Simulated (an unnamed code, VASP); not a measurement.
# Cross-check of KMgF3 between VASP and the unnamed code

One calculation is typed for both programs; each brings its own data sets and cutoff. How far apart do they land? The cell is taken from a series of runs on this material, whose earlier steps may have relaxed or scaled it; both programs get it as it stands.

Main program and level: unnamed code; plane waves, with VASP 6.6.1 beside it; single point at PBEsol.

## 1. Starting point

The cell holds 20 atoms: 12 F, 4 K and 4 Mg. Its edges and angles: a = 3.986 Å, b = 5.637 Å, c = 24.865 Å, α = 90.0°, β = 90.0°, γ = 90.0°. It derives from KMgF3. The (1 1 0) slab of KMgF3, cut from the database cell (so at first; earlier steps may have moved the atoms). Vacuum lies along c.

## 2. The unnamed code: single point, PBEsol

The unnamed code runs on its default PAW (the set named soft_2) files.

With cell and atoms fixed, the geometry can't cause a difference; cores, projectors, grids and the points listed under the comparison can.

Input file input.yaml:

```yaml
crystal:
  lattice:
    - [3.9859, 0.0, 0.0]
    - [0.0, 5.63691384, 0.0]
    - [0.0, 0.0, 24.86459922]
  atoms:
    - { symbol: F, position: [0.0, 0.75, 0.30163366] }
    - { symbol: F, position: [0.0, 0.25, 0.30163366] }
    - { symbol: F, position: [0.5, 0.5, 0.35830976] }
    - { symbol: F, position: [0.0, 0.25, 0.41498585] }
    - { symbol: F, position: [0.0, 0.75, 0.41498585] }
    - { symbol: F, position: [0.5, 0.0, 0.47166195] }
    - { symbol: F, position: [0.0, 0.75537729, 0.53483417] }
    - { symbol: F, position: [0.0, 0.24462271, 0.53483417] }
    - { symbol: F, position: [0.5, 0.5, 0.59321117] }
    - { symbol: F, position: [0.0, 0.26059851, 0.64969897] }
    - { symbol: F, position: [0.0, 0.73940149, 0.64969897] }
    - { symbol: F, position: [0.5, 0.0, 0.70786625] }
    - { symbol: K, position: [0.5, 0.0, 0.35830976] }
    - { symbol: K, position: [0.5, 0.5, 0.47166195] }
    - { symbol: K, position: [0.5, 0.0, 0.58043409] }
    - { symbol: K, position: [0.5, 0.5, 0.7028257] }
    - { symbol: Mg, position: [0.0, 0.5, 0.35830976] }
    - { symbol: Mg, position: [0.0, 0.0, 0.47166195] }
    - { symbol: Mg, position: [0.0, 0.5, 0.58732468] }
    - { symbol: Mg, position: [0.0, 0.0, 0.6982374] }
hamiltonian:
  xc: pbesol
  pseudopotentials: { kind: paw }
kpoints:
  mp_grid: { grid: [4, 3, 1] }
scf:
  occupations: { method: gaussian, width: 0.05 }
  n_extra_bands: 9
efield:
  axis: 3
  dipole_correction: true
  ramp_width: 0.04
output:
  forces: true
  eigenvalues: true
```

Run with:

```console
$ dft run input.yaml --threads 8 --pin off --max-ram 18432MiB --backend cpu --events-out ev --progress --plain --runs-dir out
```

Numbers of over 12 decimals in the logs are rounded to 6 here.

Log:

```text
scf.n_extra_bands = 9 over 80 filled bands (N_el = 160.0): the run solves 89 bands
Engine: dft, aarch64-unknown-linux-gnu
Pseudopotentials: kind: paw
Pseudopotential: F, paw, valence charge 7, recommended cutoff 420 eV (normal), F.paw
Pseudopotential: K, paw, valence charge 9, recommended cutoff 420 eV (normal), K.paw
Pseudopotential: Mg, paw, valence charge 10, recommended cutoff 420 eV (normal), Mg.paw
Functional definition: PBEsol
  exchange = pbesol_x
  correlation = pbesol_c
Crystal: 20 atoms, lattice volume = 558.662 Å³
Basis set: ecut = 420 eV, 10981 PW (Γ), exchange–correlation on 54×80×360 points (8 copies of the dense FFT grid, shifted against one another)
Bands: 89, of which v1, the nominal top of the filled ones, is band 80 counted from 1 (79 counted from 0)
Symmetry: 4 space group operations
Space group: Pmm2 (ITA 25), of the structure as read, at distance tolerance 8.2e-5 Å
k-points: 6 of 12
Non-local potential: F, projectors of the file, l = 0: 2, l = 1: 2, l = 2: 1
Non-local potential: K, projectors of the file, l = 0: 3, l = 1: 2, l = 2: 2
Non-local potential: Mg, projectors of the file, l = 0: 3, l = 1: 2, l = 2: 1
PAW form: soft (Blöchl's): semilocal exchange-correlation on the pseudo side does not see the compensation charge
PAW frozen core: F, regenerated for the run's functional, and the local potential with it (the file was generated under x = pbe(κ = 0.804, μ = 0.219515), c = pbe(β = 0.066725))
PAW frozen core: K, regenerated for the run's functional, and the local potential with it (the file was generated under x = pbe(κ = 0.804, μ = 0.219515), c = pbe(β = 0.066725))
PAW frozen core: Mg, regenerated for the run's functional, and the local potential with it (the file was generated under x = pbe(κ = 0.804, μ = 0.219515), c = pbe(β = 0.066725))
PAW one-centre angular grid: F, 110 points (default); XC on 64 Gauss nodes
PAW one-centre angular grid: K, 110 points (default); XC on 64 Gauss nodes
PAW one-centre angular grid: Mg, 110 points (default); XC on 64 Gauss nodes
Initial density: superposition of atomic densities (neutral atoms: chi_scale 0, normalization atom), corrected by the library's trained network
Initial wavefunctions: pseudopotential atomic-orbital guess
Functional: x = pbesol(κ = 0.804, μ = 0.123457), c = pbesol(β = 0.046)
SCF iter   1: F=—  HF=-23342.764911 eV  |F-HF|=—  |Δ(HF+E_count)|=         —  Δρ=1.42e-2  dr2=7.46e0  ethr=1.77e-3  p=0.792 e·Å  D=2.56e-1 V/Å  ΔV_dip=-6.38 eV  dr2_dipole=6.24e0  V_vac-E_F(+/−)=3.60/9.98 eV  ⟨swp⟩=9.5  Hψ=2759  notcnv=0  defer=7
efield: sawtooth ramp at fractional position 0.9847 (placed from the atoms, in the widest stretch of the axis that holds none; the zero of the levels goes with the place), width 0.0400; the density the first Hamiltonian is built on has a dipole p = 0.792 e·Å; the dipole correction subtracts the counter field D = 2.56e-1 V/Å, which shifts the + side's vacuum level by -6.38 eV against the − side's; the planar-averaged density in the ramp window peaks in size at 4.1e-5 e/Å³
preconditioner: auto → LDOS  [insulator: Δε(μ)=0.173 eV  Ē_g=12.070 eV  σ=0.050 eV  W_gap=0.66  n_scr=108 (ndim 8)  ℏωp=16.2 eV  f_vac=0.503  D(μ)=5.88/eV (n_scr^D=24)  ε∞_Penn≈2.8  β→1.0]
SCF iter   2: F=—  HF=-23345.759689 eV  |F-HF|=—  |Δ(HF+E_count)|=    2.99e0  Δρ=7.34e-2  dr2=1.76e2  ethr=1.77e-3  p=1.218 e·Å  D=3.94e-1 V/Å  ΔV_dip=-9.81 eV  dr2_dipole=1.49e2  V_vac-E_F(+/−)=0.71/10.52 eV  ⟨swp⟩=3.0  Hψ=922  notcnv=0  defer=17  recentre
SCF iter   3: F=—  HF=-23342.600543 eV  |F-HF|=—  |Δ(HF+E_count)|=    3.16e0  Δρ=8.09e-3  dr2=5.93e-1  ethr=1.77e-3  p=0.823 e·Å  D=2.67e-1 V/Å  ΔV_dip=-6.63 eV  dr2_dipole=4.72e-1  V_vac-E_F(+/−)=3.40/10.03 eV  ⟨swp⟩=2.3  Hψ=891  notcnv=0  defer=17
SCF iter   4: F=—  HF=-23342.551139 eV  |F-HF|=—  |Δ(HF+E_count)|=   4.94e-2  Δρ=7.04e-3  dr2=1.07e-1  ethr=3.70e-4  p=0.864 e·Å  D=2.80e-1 V/Å  ΔV_dip=-6.96 eV  dr2_dipole=4.97e-2  V_vac-E_F(+/−)=3.35/10.31 eV  ⟨swp⟩=2.2  Hψ=674  notcnv=0  defer=20
SCF iter   5: F=—  HF=-23342.552376 eV  |F-HF|=—  |Δ(HF+E_count)|=   1.24e-3  Δρ=4.46e-3  dr2=3.90e-1  ethr=6.72e-5  p=0.900 e·Å  D=2.92e-1 V/Å  ΔV_dip=-7.25 eV  dr2_dipole=2.84e-1  V_vac-E_F(+/−)=3.20/10.45 eV  ⟨swp⟩=2.0  Hψ=588  notcnv=0  defer=20  recentre
SCF iter   6: F=—  HF=-23342.544747 eV  |F-HF|=—  |Δ(HF+E_count)|=   7.63e-3  Δρ=4.42e-3  dr2=3.18e-1  ethr=6.72e-5  p=0.900 e·Å  D=2.91e-1 V/Å  ΔV_dip=-7.25 eV  dr2_dipole=2.34e-1  V_vac-E_F(+/−)=3.19/10.44 eV  ⟨swp⟩=2.0  Hψ=564  notcnv=0  defer=20
SCF iter   7: F=—  HF=-23342.537949 eV  |F-HF|=—  |Δ(HF+E_count)|=   6.80e-3  Δρ=3.39e-3  dr2=1.90e-1  ethr=6.72e-5  p=0.904 e·Å  D=2.93e-1 V/Å  ΔV_dip=-7.28 eV  dr2_dipole=1.46e-1  V_vac-E_F(+/−)=3.17/10.45 eV  ⟨swp⟩=1.8  Hψ=638  notcnv=0  defer=20
[...]
SCF iter  10: F=—  HF=-23342.531072 eV  |F-HF|=—  |Δ(HF+E_count)|=   4.78e-4  Δρ=1.90e-3  dr2=1.29e-1  ethr=3.13e-5  p=0.893 e·Å  D=2.89e-1 V/Å  ΔV_dip=-7.19 eV  dr2_dipole=1.07e-1  V_vac-E_F(+/−)=3.24/10.43 eV  ⟨swp⟩=1.3  Hψ=516  notcnv=0  defer=20  recentre
SCF iter  11: F=—  HF=-23342.531278 eV  |F-HF|=—  |Δ(HF+E_count)|=   2.06e-4  Δρ=1.55e-3  dr2=3.32e-2  ethr=3.13e-5  p=0.899 e·Å  D=2.91e-1 V/Å  ΔV_dip=-7.24 eV  dr2_dipole=2.47e-2  V_vac-E_F(+/−)=3.21/10.44 eV  ⟨swp⟩=1.2  Hψ=515  notcnv=0  defer=20
SCF iter  12: F=—  HF=-23342.530314 eV  |F-HF|=—  |Δ(HF+E_count)|=   9.64e-4  Δρ=7.88e-4  dr2=1.48e-2  ethr=2.07e-5  p=0.898 e·Å  D=2.91e-1 V/Å  ΔV_dip=-7.23 eV  dr2_dipole=1.16e-2  V_vac-E_F(+/−)=3.21/10.44 eV  ⟨swp⟩=1.2  Hψ=603  notcnv=0  defer=20
SCF iter  13: F=—  HF=-23342.530244 eV  |F-HF|=—  |Δ(HF+E_count)|=   7.01e-5  Δρ=6.22e-4  dr2=9.23e-3  ethr=9.23e-6  p=0.897 e·Å  D=2.91e-1 V/Å  ΔV_dip=-7.23 eV  dr2_dipole=7.21e-3  V_vac-E_F(+/−)=3.21/10.44 eV  ⟨swp⟩=1.2  Hψ=538  notcnv=0  defer=20
SCF iter  14: F=—  HF=-23342.530122 eV  |F-HF|=—  |Δ(HF+E_count)|=   1.22e-4  Δρ=1.65e-4  dr2=2.85e-4  ethr=5.77e-6  p=0.896 e·Å  D=2.90e-1 V/Å  ΔV_dip=-7.22 eV  dr2_dipole=2.23e-4  V_vac-E_F(+/−)=3.21/10.43 eV  ⟨swp⟩=1.5  Hψ=518  notcnv=0  defer=20
SCF iter  15: F=—  HF=-23342.530124 eV  |F-HF|=—  |Δ(HF+E_count)|=   2.33e-6  Δρ=1.03e-4  dr2=9.35e-5  ethr=1.78e-7  p=0.897 e·Å  D=2.91e-1 V/Å  ΔV_dip=-7.22 eV  dr2_dipole=6.34e-5  V_vac-E_F(+/−)=3.21/10.43 eV  ⟨swp⟩=2.0  Hψ=662  notcnv=0  defer=20
SCF iter  16: F=—  HF=-23342.530004 eV  |F-HF|=—  |Δ(HF+E_count)|=   1.20e-4  Δρ=3.66e-5  dr2=7.18e-6  ethr=5.84e-8  p=0.897 e·Å  D=2.90e-1 V/Å  ΔV_dip=-7.22 eV  dr2_dipole=4.56e-6  V_vac-E_F(+/−)=3.21/10.43 eV  ⟨swp⟩=2.3  Hψ=917  notcnv=0  defer=20
SCF iter  17: F=—  HF=-23342.530005 eV  |F-HF|=—  |Δ(HF+E_count)|=   8.58e-7  Δρ=1.14e-5  dr2=5.78e-7  ethr=4.49e-9  p=0.897 e·Å  D=2.90e-1 V/Å  ΔV_dip=-7.22 eV  dr2_dipole=2.74e-7  V_vac-E_F(+/−)=3.21/10.43 eV  ⟨swp⟩=2.0  Hψ=681  notcnv=0  defer=20
SCF iter  18: F=—  HF=-23342.530005 eV  |F-HF|=—  |Δ(HF+E_count)|=   4.69e-7  Δρ=6.85e-6  dr2=3.12e-7  ethr=3.62e-10  p=0.897 e·Å  D=2.91e-1 V/Å  ΔV_dip=-7.22 eV  dr2_dipole=1.35e-7  V_vac-E_F(+/−)=3.21/10.43 eV  ⟨swp⟩=2.0  Hψ=802  notcnv=0  defer=20
SCF iter  19: F=—  HF=-23342.530006 eV  |F-HF|=—  |Δ(HF+E_count)|=   6.95e-8  Δρ=5.50e-6  dr2=2.56e-7  ethr=1.95e-10  p=0.897 e·Å  D=2.91e-1 V/Å  ΔV_dip=-7.22 eV  dr2_dipole=1.46e-7  V_vac-E_F(+/−)=3.21/10.43 eV  ⟨swp⟩=1.8  Hψ=567  notcnv=0  defer=20
SCF iter  20: F=-23342.530006 eV  HF=-23342.530006 eV  |F-HF|=2.09e-8  |Δ(HF+E_count)|=   1.43e-7  Δρ=1.95e-6  dr2=1.97e-8  ethr=6.25e-11  p=0.897 e·Å  D=2.91e-1 V/Å  ΔV_dip=-7.22 eV  dr2_dipole=1.49e-9  V_vac-E_F(+/−)=3.21/10.43 eV  ⟨swp⟩=13.2  Hψ=2659  notcnv=0
SCF 1 converged in 20 iterations: F = -23342.530006 eV  dr2 = 1.97e-8
  greatest PAW one-centre occupation: 1.000 electrons in one spin orbital (limit 2), on the Mg atom at site 16 (counted from 0), in its partial waves of l = 0
SCF converged after 20 iterations
Free energy (F): -23342.530006 eV
Harris-Foulkes:  -23342.530006 eV  (|F-HF|=2.09e-8)
Internal energy: -23342.518183 eV  (E = F + TS)
E sigma→0 (E₀):  -23342.524094 eV
Entropy (-TS):   -0.011822 eV (-0.591 meV/atom)
Fermi energy:    -0.795702 eV
Dipole field:    D = 0.290473 V/Å  (p = 0.896794 e·Å, saw-weighted, corrected)
Work function:   Φ+ = 3.2114 eV   Φ− = 10.4341 eV
Levels:          The Fermi level and band energies are counted from a zero that moves with the ramp; work functions are not
--- Per-component energies (eV) ---
  E_band       = -3136.491715
  E_kinetic    = 3803.617129
  E_local      = -140641.750474  (includes V_loc(G=0)·N_el)
  E_nonlocal   = 1322.707817
  E_hartree    = 67712.627482
  E_xc         = -1598.022372
  E_vxc        = -2028.053817  (∫ρ·V_xc dr)
  E_paw        = -6494.685816  (= ΣΔE_a)
  E_vpaw       = -1011.706021  (= ΣTr[D̂ρ^β])
  E_aug_tail   = 0.024383  (compensation charges beyond the density's cutoff)
  E_efield     = 0.130247  (sawtooth field / dipole correction)
  E_vefield    = -6.585767  (∫n·V_field dr)
  E_ewald      = 52551.657119
  E_core_change = 1.176301  (= ΣΔE_core)
  E_smearing   = -0.011822  (= −TS)
  E_closure    = -0.000000  (closes the sum)
  Σ components = -23342.530006   (vs F -23342.530006, Δ=0.00e0)
--- Forces (eV/Å), atoms counted from 1 ---
  atom   1  F     -0.00000000    -0.02554324     0.66133091
  atom   2  F     -0.00000000     0.02554324     0.66133091
  atom   3  F     -0.00000000     0.00000000     1.12189617
  atom   4  F     -0.00000000    -0.21891447     1.26893098
  atom   5  F     -0.00000000     0.21891447     1.26893098
  atom   6  F     -0.00000000     0.00000000     0.83588562
  atom   7  F     -0.00000000     0.05925913     0.01042046
  atom   8  F      0.00000000    -0.05925913     0.01042046
  atom   9  F     -0.00000000    -0.00000000     0.03297008
  atom  10  F     -0.00000000     0.01262926     0.03181127
  atom  11  F     -0.00000000    -0.01262926     0.03181127
  atom  12  F     -0.00000000     0.00000000     0.02711386
  atom  13  K      0.00000000     0.00000000    -1.42281493
  atom  14  K      0.00000000     0.00000000    -0.94579660
  atom  15  K      0.00000000    -0.00000000    -0.10226716
  atom  16  K      0.00000000     0.00000000    -0.11393681
  atom  17  Mg     0.00000000     0.00000000    -2.04703900
  atom  18  Mg     0.00000000    -0.00000000    -1.36069210
  atom  19  Mg     0.00000000     0.00000000    -0.01012602
  atom  20  Mg    -0.00000000     0.00000000     0.03972672
  max |Σ_I F_I| component: 9.29e-5 eV/Å
--- Band table (eV; the first three rows and the last of 6) ---
  k-point 0: bands = [... 76 lower, -1.3904, -1.0736, -0.9729, -0.8919, -0.7264, 1.4538, 2.3669, 2.5666, ... 5 higher]
  k-point 1: bands = [... 76 lower, -1.2171, -1.0419, -0.9672, -0.8978, -0.8833, 0.6711, 2.0720, 2.9490, ... 5 higher]
  k-point 2: bands = [... 76 lower, -1.1591, -1.0325, -0.8393, -0.8093, -0.7360, 2.1296, 2.4697, 2.7945, ... 5 higher]
  k-point 5: bands = [... 76 lower, -1.1921, -1.0511, -0.9785, -0.8757, 0.4492, 1.5228, 2.6093, 3.8164, ... 5 higher]
```

Wall time 13 s (8 threads of Arm Neoverse N1, shared host); peak memory 1.5 GiB.

(Part 1 of 2 ends here.)

[Lines on the potential files, build, host, timing and source positions are cut from VASP's logs without a mark.]

[Logs are printed without paths, hosts, clocks, repeated set-up lines and the standing remarks that a program may print on its own settings, such as how far it seeks lower states.]

[Hosts, paths, dates, database ids (printed as entryN), source tags and the programs' standing remarks are cut or masked in the printed files.]
